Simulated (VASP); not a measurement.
# ZnAg (R-3m) in VASP: a series of runs

Runs on ZnAg. Level: PBEsol. Tasks: single point.

All numbers are computed with VASP 6.6.1; they aren't measurements. Logs are shortened: lines on timing, memory, paths and dates and some standing lists are left out, and cuts for length are marked.

## (1) The cell of the first run

Symmetry: R-3m, No. 166, trigonal system. The conventional cell has a = 3.980 Å, b = 3.980 Å, c = 6.873 Å, α = 90.00°, β = 90.00°, γ = 120.00°. Zn (site symmetry -3m) has 8 Ag at 2.57 to 3.44 Å and 6 Zn at 3.25 Å within 3.5 Å. Within 3.5 Å of Ag (site symmetry -3m) lie 8 Zn at 2.57 to 3.44 Å and 6 Ag at 3.25 Å.

## (2) Single point, PBEsol

The input, INCAR:

```
  PREC = Accurate
  ENCUT = 520
  EDIFF = 1E-6
  ISMEAR = 0
  SIGMA = 0.15
  LREAL = False
  LASPH = True
  NELM = 80
  ALGO = Fast
  ISIF = 2
  LWAVE = False
  LCHARG = False
  GGA = PS
  NBANDS = 18
```

The input, KPOINTS:

```
regular mesh
0
Gamma
  16 16 16
```

The input, POSCAR:

```
ZnAg
1.0
    3.1991191432      0.3846448237      0.3846448237
    0.3846448237      3.1991191432      0.3846448237
    0.3846448237      0.3846448237      3.1991191432
Zn Ag
1 1
Direct
    0.5000000000      0.5000000000      0.5000000000
    0.0000000000      0.0000000000      0.0000000000
```

Potentials or basis: VASP PAW PBE potentials, release 64 (Zn, Ag).

Launch:

```
cat potpaw_PBE.64/Zn/POTCAR potpaw_PBE.64/Ag/POTCAR > POTCAR
mpirun -np 1 vasp_std > vasp.out
```

OUTCAR:

```text
PREC = Accurate
   ENCUT = 520
   EDIFF = 1E-6
   ISMEAR = 0
   LREAL = False
   LASPH = True
   NELM = 80
   ISIF = 2
   GGA = PS

 ion  position               nearest neighbor table
   1  0.500  0.500  0.500-   2 2.57   2 2.57   2 2.57   2 2.57   2 2.57   2 2.57
   2  0.000  0.000  0.000-   1 2.57   1 2.57   1 2.57   1 2.57   1 2.57   1 2.57

  LATTYP: Found a trigonal (rhomboedric) cell.
 ALAT       =     3.2450372222
 COS(alpha) =     0.2477620922

  Lattice vectors:

 A1 = (   3.1991191432,   0.3846448237,   0.3846448237)
 A2 = (   0.3846448237,   3.1991191432,   0.3846448237)
 A3 = (   0.3846448237,   0.3846448237,   3.1991191432)

Analysis of symmetry for initial positions (statically):
=====================================================================
 Subroutine PRICEL returns:
 Original cell was already a primitive cell.

 Routine SETGRP: Setting up the symmetry group for a
 trigonal (rhombohedral) supercell.

 Subroutine GETGRP returns: Found 12 space group operations
 (whereof 12 operations were pure point group operations)
 out of a pool of 12 trial point group operations.

The static configuration has the point symmetry D_3d.

Analysis of symmetry for dynamics (positions and initial velocities):
=====================================================================
 Subroutine PRICEL returns:
 Original cell was already a primitive cell.

 Routine SETGRP: Setting up the symmetry group for a
 trigonal (rhombohedral) supercell.

 Subroutine GETGRP returns: Found 12 space group operations
 (whereof 12 operations were pure point group operations)
 out of a pool of 12 trial point group operations.

The dynamic configuration has the point symmetry D_3d.

 Subroutine INISYM returns: Found 12 space group operations
 (whereof 12 operations are pure point group operations),
 and found     1 'primitive' translations

----------------------------------------------------------------------------------------

                                     Primitive cell

  volume of cell :      31.4348

  direct lattice vectors                    reciprocal lattice vectors
     3.199119143  0.384644824  0.384644824     0.320867481 -0.034438656 -0.034438656
     0.384644824  3.199119143  0.384644824    -0.034438656  0.320867481 -0.034438656
     0.384644824  0.384644824  3.199119143    -0.034438656 -0.034438656  0.320867481

  length of vectors
     3.245037222  3.245037222  3.245037222     0.324542729  0.324542729  0.324542729

  position of ions in fractional coordinates (direct lattice)
     0.500000000  0.500000000  0.500000000
     0.000000000  0.000000000  0.000000000

[... 77 lines left out ...]
   LREAL  =      F    real-space projection
   EDIFFG = 0.1E-04   stopping-criterion for IOM
   NSW    =      0    number of steps for IOM
   IBRION =     -1    ionic relax: 0-MD 1-quasi-New 2-CG
   NFREE  =      0    steps in history (QN), initial steepest desc. (CG)
   ISIF   =      2    stress and relaxation
   ISYM   =      2    0-nonsym 1-usesym 2-fastsym
   POTIM  = 0.5000    time-step for ionic-motion
   TEBEG  =    0.0;   TEEND  =   0.0 temperature during run
   PSTRESS=    0.0 pullay stress
   NELECT =      23.0000    total number of electrons
   NUPDOWN=      -1.0000    fix difference up-down
   EMIN   =  10.00;   EMAX   =-10.00  energy-range for DOS
   EFERMI =   0.00;   METHOD = LEGACY
   ISMEAR =     0;   SIGMA  =   0.15  broadening in eV -4-tet -1-fermi 0-gaus
   EFERMI_NEDOS =   21; number of points for ismear=-14 and -15
   IALGO  =     68    algorithm
   IMIX   =      4    mixing-type and parameters
     AMIX     =   0.40;   BMIX     =  1.00
     AMIX_MAG =   1.60;   BMIX_MAG =  1.00
  volume/ion in A,a.u.               =      15.72       106.07
  Fermi-wavevector in a.u.,A,eV,Ry     =   1.475187  2.787699 29.608687  2.176177
  Thomas-Fermi vector in A             =   2.589867
   LORBIT       =      0    0 simple, 1 ext, 2 COOP (PROOUT), +10 PAW based schemes
   GGA     = PS    functional components
   LHFCALC =     F    Hartree Fock is set to
   AEXX    =    0.0000 exact exchange contribution
   IVDW    =     0    specifies the selected vdW correction
   LEPSILON=     F    determine dielectric tensor
   LRPA    =     F    only Hartree local field effects (RPA)
 non-spin polarized calculation
 RMM-DIIS sequential band-by-band and
 Gauss-broadening in eV      SIGMA  =   0.15
  energy-cutoff  :      520.00
  volume of cell :       31.43
 maximum number of plane-waves:       870
   NGX = 11   NGY = 11   NGZ = 11

 number of electron      22.9999969 magnetization

 Free energy of the ion-electron system (eV)
  ---------------------------------------------------
  ext. energy  EPLUGINS =         0.00000000
  ---------------------------------------------------
  free energy    TOTEN  =        -4.58394924 eV

  energy without entropy =       -4.57967860  energy(sigma->0) =       -4.58181392

 E-fermi :   6.3466     XC(G=0): -12.1987

 val. band max:        6.3386736825   @ k =   0.5000   0.5000   0.0625
 cond. band min:       6.3733232481   @ k =  -0.1875   0.3125   0.0625
 fundamental gap:      0.0346495656
 Fermi energy:         6.3466127653

 k-point     1 :       0.0000    0.0000    0.0000
  band No.  band energies     occupation
      1      -3.3106      2.00000
      2      -1.7841      2.00000
      3      -1.7841      2.00000
      4      -1.6727      2.00000
      5      -1.6727      2.00000
      6      -1.0952      2.00000
[... 481 lines left out ...]
      5      -1.6188      2.00000
      6      -1.0917      2.00000
[... 10 lines left out ...]
     17      18.8021      0.00000
     18      21.3426      0.00000

 [... further k-points ...]

------------------------ aborting loop because EDIFF is reached ----------------------------------------

  FORCE on cell =-STRESS in cart. coord.  units (eV):
  Direction    XX          YY          ZZ          XY          YZ          ZX
  --------------------------------------------------------------------------------------
  -------------------------------------------------------------------------------------
  Total        0.9331608      0.9331608      0.9331608     -0.8624292     -0.8624292     -0.8624292
  in kB       47.5615573     47.5615573     47.5615573    -43.9564963    -43.9564963    -43.9564963
  external PRESSURE =      47.5615573 kB  Pullay stress =       0.0000000 kB

 VOLUME and BASIS-vectors are now :
 -----------------------------------------------------------------------------
  energy-cutoff  :      520.00
  volume of cell :       31.43
      direct lattice vectors                 reciprocal lattice vectors
     3.199119143  0.384644824  0.384644824     0.320867481 -0.034438656 -0.034438656
     0.384644824  3.199119143  0.384644824    -0.034438656  0.320867481 -0.034438656
     0.384644824  0.384644824  3.199119143    -0.034438656 -0.034438656  0.320867481

 POSITION                                       TOTAL-FORCE (eV/Angst)
 -----------------------------------------------------------------------------------
      1.98420      1.98420      1.98420         0.000000      0.000000      0.000000
      0.00000      0.00000      0.00000        -0.000000     -0.000000     -0.000000
 -----------------------------------------------------------------------------------
    total drift:                               -0.000000      0.000000     -0.000000

  FREE ENERGIE OF THE ION-ELECTRON SYSTEM (eV)
  ---------------------------------------------------
  free  energy   TOTEN  =        -4.5839492373 eV

  energy  without entropy=       -4.5796786002  energy(sigma->0) =       -4.58181392
```

Wall time 2 min (1 thread of Intel Xeon Platinum 8259CL at 2.50GHz (Skylake/Cascade Lake), shared host); peak memory 0.34 GiB.

What came out:

```
Free energy            : -4.5839 eV
Pressure               : 4.8 GPa
Band gap on the k mesh : zero (an odd number of electrons rules out a gap without spin polarisation)
```

Levels at points of the mesh, in eV from the Fermi level:
| k point | band 9 | band 10 | band 11 | band 12 | band 13 | band 14 |
| --- | --- | --- | --- | --- | --- | --- |
| (0.00, 0.00, 0.00) | -4.85 | -4.54 | -4.54 | 5.30 | 5.30 | 6.86 |
| (0.50, 0.00, 0.00) | -5.30 | -5.23 | -5.00 | -2.88 | 9.02 | 9.09 |
| (0.50, 0.50, 0.00) | -4.68 | -4.39 | -2.67 | -0.17 | 0.10 | 4.22 |
| (0.50, 0.50, 0.50) | -4.52 | -4.52 | -1.75 | 0.34 | 5.50 | 5.94 |

Caveat: the cell stands under pressure; the PAW data sets were made with another functional, which shifts forces and pressure a little.

## (3) Single point, PBEsol

The input, INCAR:

```
PREC     = Accurate       # precision mode
ENCUT    = 520            # plane-wave cutoff, eV
EDIFF    = 1E-6           # SCF threshold, eV
ISMEAR   = 0              # smearing method
SIGMA    = 0.15           # smearing width, eV
LREAL    = F              # projectors in reciprocal space
LASPH    = T              # aspherical terms in the spheres
NELM     = 60             # most SCF steps
ALGO     = Fast           # electronic algorithm
ISIF     = 2              # what is computed and relaxed
LWAVE    = F              # write WAVECAR
LCHARG   = F              # write CHGCAR
GGA      = PS             # functional
NBANDS   = 18             # bands
```

KPOINTS is that of step 2.

The input, POSCAR:

```
ZnAg
1.0
    3.2429381888     -0.4989135675     -0.4989135675
   -0.4989135675      3.2429381888     -0.4989135675
   -0.4989135675     -0.4989135675      3.2429381888
Zn Ag
1 1
Direct
    0.5000000000      0.5000000000      0.5000000000
    0.0000000000      0.0000000000      0.0000000000
```

Potentials or basis: VASP PAW PBE potentials, release 64 (Zn, Ag).

Launch:

```
cat potpaw_PBE.64/Zn/POTCAR potpaw_PBE.64/Ag/POTCAR > POTCAR
mpirun -np 1 vasp_std > vasp.out
```

Wall time 4.1 min (1 thread of Intel Xeon Platinum 8259CL at 2.50GHz (Skylake/Cascade Lake), shared host); peak memory 0.36 GiB.

Results (log left out):

```
Free energy            : 0.0599 eV
Pressure               : 70.0 GPa
Band gap on the k mesh : zero (an odd number of electrons rules out a gap without spin polarisation)
```

Stress tensor (GPa, compression positive):
```
69.97 74.33 74.33
74.33 69.97 74.33
74.33 74.33 69.97
```

Levels at points of the mesh, in eV from the Fermi level:
| k point | band 9 | band 10 | band 11 | band 12 | band 13 | band 14 |
| --- | --- | --- | --- | --- | --- | --- |
| (0.00, 0.00, 0.00) | -4.43 | -4.43 | -3.95 | 6.13 | 7.57 | 7.57 |
| (0.50, 0.00, 0.00) | -5.39 | -5.06 | -4.80 | -2.75 | 7.46 | 8.00 |
| (0.50, 0.50, 0.00) | -4.30 | -4.24 | -3.15 | -1.28 | 2.15 | 6.21 |
| (0.50, 0.50, 0.50) | -4.86 | -4.86 | -0.48 | 2.23 | 2.86 | 2.86 |

Caveat: the cell stands under pressure; the PAW data sets were made with another functional, which shifts forces and pressure a little.

## (4) Single point, PBEsol

The input, INCAR:

```
SYSTEM = ZnAg
ALGO = Fast
EDIFF = 1E-6
ENCUT = 520
GGA = PS
ISIF = 2
ISMEAR = 0
LASPH = .TRUE.
LCHARG = .FALSE.
LREAL = .FALSE.
LWAVE = .FALSE.
NBANDS = 18
NELM = 60
PREC = Accurate
SIGMA = 0.15
```

The input, KPOINTS:

```
k-points
0
G
  16 16 16
  0 0 0
```

The input, POSCAR:

```
ZnAg
1.0
    3.1651013750     -0.1665842829     -0.1665842829
   -0.1665842829      3.1651013750     -0.1665842829
   -0.1665842829     -0.1665842829      3.1651013750
Zn Ag
1 1
Direct
    0.5000000000      0.5000000000      0.5000000000
    0.0000000000      0.0000000000      0.0000000000
```

Potentials or basis: VASP PAW PBE potentials, release 64 (Zn, Ag).

Launch:

```
cat potpaw_PBE.64/Zn/POTCAR potpaw_PBE.64/Ag/POTCAR > POTCAR
mpirun -np 1 vasp_std > vasp.out
```

OUTCAR:

```text
SYSTEM = ZnAg
   EDIFF = 1E-6
   ENCUT = 520
   GGA = PS
   ISIF = 2
   ISMEAR = 0
   LASPH = .TRUE.
   LREAL = .FALSE.
   NELM = 60
   PREC = Accurate

 ion  position               nearest neighbor table
   1  0.500  0.500  0.500-   2 2.45   2 2.45   2 2.84   2 2.84   2 2.84   2 2.84   2 2.84   2 2.84

   2  0.000  0.000  0.000-   1 2.45   1 2.45   1 2.84   1 2.84   1 2.84   1 2.84   1 2.84   1 2.84

  LATTYP: Found a trigonal (rhomboedric) cell.
 ALAT       =     3.1738568589
 COS(alpha) =    -0.1019283747

  Lattice vectors:

 A1 = (   3.1651013750,  -0.1665842829,  -0.1665842829)
 A2 = (  -0.1665842829,   3.1651013750,  -0.1665842829)
 A3 = (  -0.1665842829,  -0.1665842829,   3.1651013750)

Analysis of symmetry for initial positions (statically):
=====================================================================
 Subroutine PRICEL returns:
 Original cell was already a primitive cell.

 Routine SETGRP: Setting up the symmetry group for a
 trigonal (rhombohedral) supercell.

 Subroutine GETGRP returns: Found 12 space group operations
 (whereof 12 operations were pure point group operations)
 out of a pool of 12 trial point group operations.

The static configuration has the point symmetry D_3d.

Analysis of symmetry for dynamics (positions and initial velocities):
=====================================================================
 Subroutine PRICEL returns:
 Original cell was already a primitive cell.

 Routine SETGRP: Setting up the symmetry group for a
 trigonal (rhombohedral) supercell.

 Subroutine GETGRP returns: Found 12 space group operations
 (whereof 12 operations were pure point group operations)
 out of a pool of 12 trial point group operations.

The dynamic configuration has the point symmetry D_3d.

 Subroutine INISYM returns: Found 12 space group operations
 (whereof 12 operations are pure point group operations),
 and found     1 'primitive' translations

[... 107 lines left out ...]
   EMIN   =  10.00;   EMAX   =-10.00  energy-range for DOS
   EFERMI =   0.00;   METHOD = LEGACY
   ISMEAR =     0;   SIGMA  =   0.15  broadening in eV -4-tet -1-fermi 0-gaus
   EFERMI_NEDOS =   21; number of points for ismear=-14 and -15
   IALGO  =     68    algorithm
   IMIX   =      4    mixing-type and parameters
     AMIX     =   0.40;   BMIX     =  1.00
     AMIX_MAG =   1.60;   BMIX_MAG =  1.00
  volume/ion in A,a.u.               =      15.72       106.07
  Fermi-wavevector in a.u.,A,eV,Ry     =   1.475187  2.787699 29.608687  2.176177
  Thomas-Fermi vector in A             =   2.589867
   LORBIT       =      0    0 simple, 1 ext, 2 COOP (PROOUT), +10 PAW based schemes
   GGA     = PS    functional components
   LHFCALC =     F    Hartree Fock is set to
   AEXX    =    0.0000 exact exchange contribution
   IVDW    =     0    specifies the selected vdW correction
   LEPSILON=     F    determine dielectric tensor
   LRPA    =     F    only Hartree local field effects (RPA)
 non-spin polarized calculation
 RMM-DIIS sequential band-by-band and
 Gauss-broadening in eV      SIGMA  =   0.15
  energy-cutoff  :      520.00
  volume of cell :       31.43
 maximum number of plane-waves:       861
   NGX = 11   NGY = 11   NGZ = 11

 number of electron      22.9999997 magnetization

 Free energy of the ion-electron system (eV)
  ---------------------------------------------------
  ext. energy  EPLUGINS =         0.00000000
  ---------------------------------------------------
  free energy    TOTEN  =        -4.73391529 eV

  energy without entropy =       -4.72732222  energy(sigma->0) =       -4.73061875

 E-fermi :   6.2143     XC(G=0): -12.2227

 val. band max:        6.2006364944   @ k =  -0.4375  -0.4375   0.3750
 cond. band min:       6.2163081802   @ k =  -0.1875  -0.3125   0.0625
 fundamental gap:      0.0156716858
 Fermi energy:         6.2142839134

 k-point     1 :       0.0000    0.0000    0.0000
  band No.  band energies     occupation
      1      -3.3316      2.00000
      2      -1.7680      2.00000
      3      -1.7680      2.00000
      4      -1.5458      2.00000
      5      -1.0506      2.00000
      6      -1.0506      2.00000
[... 481 lines left out ...]
      5      -1.0612      2.00000
      6      -1.0426      2.00000
[... 10 lines left out ...]
     17      17.9128      0.00000
     18      22.3251      0.00000

 [... further k-points ...]
[... 5 lines left out ...]
  --------------------------------------------------------------------------------------
  -------------------------------------------------------------------------------------
  Total        0.1929197      0.1929197      0.1929197      1.9803390      1.9803390      1.9803390
  in kB        9.8327766      9.8327766      9.8327766    100.9343854    100.9343854    100.9343854
  external PRESSURE =       9.8327766 kB  Pullay stress =       0.0000000 kB

 VOLUME and BASIS-vectors are now :
 -----------------------------------------------------------------------------
  energy-cutoff  :      520.00
  volume of cell :       31.43
      direct lattice vectors                 reciprocal lattice vectors
     3.165101375 -0.166584283 -0.166584283     0.317804150  0.017655786  0.017655786
    -0.166584283  3.165101375 -0.166584283     0.017655786  0.317804150  0.017655786
    -0.166584283 -0.166584283  3.165101375     0.017655786  0.017655786  0.317804150

 POSITION                                       TOTAL-FORCE (eV/Angst)
 -----------------------------------------------------------------------------------
      1.41597      1.41597      1.41597         0.000000      0.000000     -0.000000
      0.00000      0.00000      0.00000        -0.000000     -0.000000      0.000000
 -----------------------------------------------------------------------------------
    total drift:                                0.000000      0.000000     -0.000000

  FREE ENERGIE OF THE ION-ELECTRON SYSTEM (eV)
  ---------------------------------------------------
  free  energy   TOTEN  =        -4.7339152860 eV

  energy  without entropy=       -4.7273222234  energy(sigma->0) =       -4.73061875
```

OSZICAR:

```text
N       E                     dE             d eps       ncg     rms          rms(c)
DAV:   1     0.125942241985E+03    0.12594E+03   -0.11390E+04 15468   0.164E+03
DAV:   2    -0.625649471121E+00   -0.12657E+03   -0.12109E+03 15122   0.307E+02
DAV:   3    -0.529031101401E+01   -0.46647E+01   -0.46376E+01 16666   0.664E+01
DAV:   4    -0.532560981767E+01   -0.35299E-01   -0.35288E-01 16388   0.517E+00
DAV:   5    -0.532597296801E+01   -0.36315E-03   -0.36314E-03 16056   0.543E-01    0.702E+00
RMM:   6    -0.476542389110E+01    0.56055E+00   -0.15357E+00 15404   0.114E+01    0.440E+00
RMM:   7    -0.474450147777E+01    0.20922E-01   -0.25647E-02 16931   0.168E+00    0.240E+00
RMM:   8    -0.473416274213E+01    0.10339E-01   -0.48563E-03 17009   0.643E-01    0.156E-01
RMM:   9    -0.473399110498E+01    0.17164E-03   -0.25387E-03 18055   0.599E-01    0.120E-01
RMM:  10    -0.473396780263E+01    0.23302E-04   -0.18663E-04 20082   0.132E-01    0.868E-02
RMM:  11    -0.473393815863E+01    0.29644E-04   -0.36151E-05 17716   0.578E-02    0.550E-02
RMM:  12    -0.473391482765E+01    0.23331E-04   -0.74174E-05 17290   0.957E-02    0.478E-03
RMM:  13    -0.473391528596E+01   -0.45831E-06   -0.37567E-06 13635   0.173E-02
   1 F= -.47339153E+01 E0= -.47306188E+01  d E =-.659306E-02
```

Run time: 1.8 min. Hardware: 1 thread of Intel Xeon Platinum 8259CL at 2.50GHz (Skylake/Cascade Lake), shared host; peak memory 0.34 GiB.

What came out:

```
Free energy            : -4.7339 eV
Pressure               : 1.0 GPa
Band gap on the k mesh : zero (an odd number of electrons rules out a gap without spin polarisation)
```

Caveat: the PAW data sets were made with another functional, which shifts forces and pressure a little.

(Part 1 of 2 ends here.)
